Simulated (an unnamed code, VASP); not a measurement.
**ZnS (Sphalerite) in two plane-wave programs**

Wanted: the spread between two codes on one cell, functional and k mesh. The cell is taken from a series of runs on this material, whose earlier steps may have relaxed, scaled, displaced or heated it; both programs get it as it stands. Other levels of theory on this material are compared in a session of their own.

Method: plane waves, with VASP 6.6.1 beside it; PBE, in the unnamed code.

## Step 1: Starting point

It takes space group F-43m (No. 216, cubic). Conventional cell: a = 5.443 Å, b = 5.443 Å, c = 5.443 Å, α = 90.00°, β = 90.00°, γ = 90.00°. Nearest to Zn lie 4 S at 2.36 Å. Nearest to S lie 4 Zn at 2.36 Å. Farther neighbours and most contacts between anions are not listed.

As a file:

```cif
data_structure
_symmetry_space_group_name_H-M 'P 1'
_symmetry_Int_Tables_number 1
_cell_length_a 3.8489
_cell_length_b 3.8489
_cell_length_c 3.8489
_cell_angle_alpha 60.000
_cell_angle_beta 60.000
_cell_angle_gamma 60.000
_cell_volume 40.32
loop_
_atom_site_label
_atom_site_type_symbol
_atom_site_fract_x
_atom_site_fract_y
_atom_site_fract_z
_atom_site_occupancy
Zn1 Zn 0.00000 0.00000 0.00000 1
S2 S 0.25000 0.25000 0.25000 1
```

## Step 2: unnamed code: dielectric response, PBE

The unnamed code runs on its default PAW (the set named soft_2) files.

The response to a field tests empty states and converges slowly with the mesh.

Contents of input.yaml:

```yaml
crystal:
  lattice:
    - [0.0, 2.7215670847, 2.7215670847]
    - [2.7215670847, 0.0, 2.7215670847]
    - [2.7215670847, 2.7215670847, 0.0]
  atoms:
    - { symbol: Zn, position: [0.0, 0.0, 0.0] }
    - { symbol: S, position: [0.25, 0.25, 0.25] }
kpoints:
  mp_grid: { grid: [8, 8, 8] }
hamiltonian:
  xc: pbe
scf:
  occupations: { method: fixed }
output:
  eigenvalues: true
dielectric: {}
```

Launch:

```console
$ dft run input.yaml --threads 4 --pin off --max-ram 8192MiB --backend cpu --events-out ev --progress --plain --runs-dir out
```

Numbers of over 12 decimals in the logs are rounded to 6 here.

What it wrote:

```text
Engine: dft, aarch64-unknown-linux-gnu
Pseudopotentials: kind: paw
Pseudopotential: Zn, paw, valence charge 12, recommended cutoff 420 eV (normal), Zn.paw
Pseudopotential: S, paw, valence charge 6, recommended cutoff 420 eV (normal), S.paw
Functional definition: PBE
  parameter kappa = 0.804
  parameter beta = 0.066725
  exchange = pbe_x(kappa = kappa, mu = beta*pi^2/3)
  correlation = pbe_c(beta = beta)
Crystal: 2 atoms, lattice volume = 40.317 Å³
Basis set: ecut = 420 eV, 749 PW (Γ), exchange–correlation on 54×54×54 points (8 copies of the dense FFT grid, shifted against one another)
Bands: 13, of which v1, the nominal top of the filled ones, is band 9 counted from 1 (8 counted from 0)
Symmetry: 24 space group operations
k-points: 95 of 512 (irreducible under 4 space group operations, time reversal used)
Non-local potential: Zn, projectors of the file, l = 0: 2, l = 1: 2, l = 2: 3, l = 3: 1
Non-local potential: S, projectors of the file, l = 0: 2, l = 1: 2, l = 2: 2
PAW form: soft (Blöchl's): semilocal exchange-correlation on the pseudo side does not see the compensation charge
PAW one-centre angular grid: Zn, 590 points (default); XC on 64 Gauss nodes
PAW one-centre angular grid: S, 110 points (default); XC on 64 Gauss nodes
Initial density: superposition of atomic densities (neutral atoms: chi_scale 0, normalization atom), corrected by the library's trained network
Initial wavefunctions: pseudopotential atomic-orbital guess
Functional: x = pbe(κ = 0.804, μ = 0.219515), c = pbe(β = 0.066725)
SCF iter   1: F=—  HF=-4222.733939 eV  |F-HF|=—  |Δ(HF+E_count)|=         —  Δρ=5.97e-4  dr2=1.96e-4  ethr=1.77e-3  ⟨swp⟩=4.8  Hψ=6449  notcnv=0  defer=180
preconditioner: auto → none  [insulator: Δε(μ)=2.009 eV  Ē_g=12.101 eV  n_scr=14 (ndim 8)  ℏωp=24.8 eV  f_vac=0.030  ε∞_Penn≈5.2]
SCF iter   2: F=—  HF=-4222.734143 eV  |F-HF|=—  |Δ(HF+E_count)|=   2.04e-4  Δρ=4.75e-4  dr2=4.19e-5  ethr=1.09e-6  ⟨swp⟩=2.3  Hψ=3177  notcnv=0  defer=184
SCF iter   3: F=—  HF=-4222.734166 eV  |F-HF|=—  |Δ(HF+E_count)|=   2.35e-5  Δρ=1.52e-4  dr2=6.15e-6  ethr=2.33e-7  ⟨swp⟩=2.0  Hψ=2006  notcnv=0  defer=175
SCF iter   4: F=—  HF=-4222.734173 eV  |F-HF|=—  |Δ(HF+E_count)|=   6.64e-6  Δρ=6.98e-5  dr2=8.92e-7  ethr=3.41e-8  ⟨swp⟩=2.0  Hψ=1995  notcnv=0
SCF iter   5: F=—  HF=-4222.734176 eV  |F-HF|=—  |Δ(HF+E_count)|=   3.09e-6  Δρ=2.88e-5  dr2=2.41e-7  ethr=4.96e-9  ⟨swp⟩=2.0  Hψ=2090  notcnv=0
SCF iter   6: F=—  HF=-4222.734177 eV  |F-HF|=—  |Δ(HF+E_count)|=   3.87e-7  Δρ=3.40e-6  dr2=2.24e-9  ethr=1.34e-9  ⟨swp⟩=2.2  Hψ=2090  notcnv=0
SCF iter   7: F=-4222.734177 eV  HF=-4222.734177 eV  |F-HF|=3.18e-11  |Δ(HF+E_count)|=   9.39e-9  Δρ=4.53e-7  dr2=6.83e-11  ethr=1.00e-12  ⟨swp⟩=2.7  Hψ=5491  notcnv=0
SCF 1 converged in 7 iterations: F = -4222.734177 eV  dr2 = 6.83e-11
  greatest PAW one-centre occupation: 0.983 electrons in one spin orbital (limit 2), on the Zn atom at site 0 (counted from 0), in its partial waves of l = 2
DFPT response loops at Γ: preconditioner auto → none (the input reference at scf.mixing.eps_inf says where Resta's filter doesn't serve); β = 0.50; Broyden in place of MSR1
── the response to a field inside a basis, on 8×8×8 k-points: an SCF that follows is theirs, and a resumed run solves both again ──
Bands: 10, of which v1, the nominal top of the filled ones, is band 9 counted from 1 (8 counted from 0)
k-points: 60 of 512 (irreducible under 6 space group operations, time reversal used)
Initial density: handed on by an earlier stage of this run
Initial wavefunctions: pseudopotential atomic-orbital guess (no wavefunctions were taken with the density)
Eigensolver: Dense (60 Hₖ)
SCF iter   1: F=—  HF=-4222.734214 eV  |F-HF|=—  |Δ(HF+E_count)|=         —  Δρ=1.89e-4  dr2=5.36e-6  ethr=1.00e-1
preconditioner: auto → none  [insulator: Δε(μ)=2.349 eV  Ē_g=9.769 eV  n_scr=14 (ndim 8)  ℏωp=24.8 eV  f_vac=0.029  ε∞_Penn≈7.5]
SCF iter   2: F=—  HF=-4222.734212 eV  |F-HF|=—  |Δ(HF+E_count)|=   2.21e-6  Δρ=2.44e-4  dr2=1.13e-5  ethr=2.98e-8
SCF iter   3: F=—  HF=-4222.734213 eV  |F-HF|=—  |Δ(HF+E_count)|=   1.45e-6  Δρ=8.09e-5  dr2=2.24e-6  ethr=2.98e-8
SCF iter   4: F=-4222.734211 eV  HF=-4222.734211 eV  |F-HF|=2.20e-8  |Δ(HF+E_count)|=   1.89e-6  Δρ=1.28e-5  dr2=4.52e-8  ethr=1.24e-8
SCF 1 converged in 4 iterations: F = -4222.734211 eV  dr2 = 4.52e-8
DFPT response loops at Γ: mixed as the last ones told, above
SCF converged after 7 iterations
Free energy (F): -4222.734177 eV
Harris-Foulkes:  -4222.734177 eV  (|F-HF|=3.18e-11)
Internal energy: -4222.734177 eV  (E = F + TS)
E sigma→0 (E₀):  -4222.734177 eV
Fermi energy:    5.508803 eV
--- Per-component energies (eV) ---
  E_band       = 1.385454
  E_kinetic    = 237.804033
  E_local      = -2055.021141  (includes V_loc(G=0)·N_el)
  E_nonlocal   = 642.907269
  E_hartree    = 858.810310
  E_xc         = -234.113958
  E_vxc        = -139.168491  (∫ρ·V_xc dr)
  E_paw        = -2428.752393  (= ΣΔE_a)
  E_vpaw       = -402.756361  (= ΣTr[D̂ρ^β])
  E_aug_tail   = -0.000348  (compensation charges beyond the density's cutoff)
  E_ewald      = -1244.367949
  E_smearing   = -0.000000  (= −TS)
  E_closure    = 0.000000  (closes the sum)
  Σ components = -4222.734177   (vs F -4222.734177, Δ=0.00e0)
--- Band table (eV; the first three rows and the last of 95) ---
  k-point 0: bands = [... 5 lower, -0.2690, 5.5088, 5.5088, 5.5088, 7.5247, 11.8932, 11.8932, 11.8932]
  k-point 1: bands = [... 5 lower, -0.2706, 4.4083, 5.3670, 5.3670, 8.3478, 11.7875, 12.1383, 12.1383]
  k-point 2: bands = [... 5 lower, -0.2675, 2.7274, 5.0574, 5.0574, 8.9142, 12.3760, 12.5001, 12.5001]
  k-point 94: bands = [... 5 lower, 0.1095, 1.0233, 2.8642, 2.8788, 11.2042, 11.4353, 13.3141, 13.7122]
--- Dielectric response (ions clamped): 3 representative field directions + reference, inside a basis on a mesh of 512 k-points (Σ response iterations 15) ---
  ε∞ (high-frequency dielectric tensor):
        5.947583    -0.000000    -0.000000
       -0.000000     5.947583     0.000000
       -0.000000     0.000000     5.947583
  Born effective charges Z* (e; rows j = field, columns β = displacement):
    site 0:
         2.02326   -0.00000   -0.00000
        -0.00000    2.02326    0.00000
        -0.00000    0.00000    2.02326
    site 1:
        -2.02326    0.00000    0.00000
         0.00000   -2.02326   -0.00000
         0.00000   -0.00000   -2.02326
  Z* charge neutrality: 3.570e-4 e pre-enforcement
  solved inside a basis spanned on kpoints, on 8×8×8 k-points, its susceptibility summed on 12×12×12: ε∞ is read to err by 1.6e-2, Z* by 1.3e-2 e (field_mesh: kpoints solves on kpoints); Z* is corrected for what the basis lacks
```

Wall time 8.8 s (4 threads of Arm Neoverse V2, shared host); peak memory 0.46 GiB.

In the SCF lines HF is the Harris–Foulkes energy and dr2 the Hartree energy of the density residual, in eV; the loop may stop once dr2 is under the threshold and the program's other checks hold. Hψ counts applications of the Hamiltonian.

(Continued in part 2 of 2.)

[Lines on the potential files, build, host, timing and source positions are cut from VASP's logs without a mark.]

[Logs are printed without paths, hosts, clocks, repeated set-up lines and the standing remarks that a program may print on its own settings, such as how far it seeks lower states.]

[Hosts, paths, dates, database ids (printed as entryN), source tags and the programs' standing remarks are cut or masked in the printed files.]

[VASP runs that did not converge can be left out without a line of their own.]
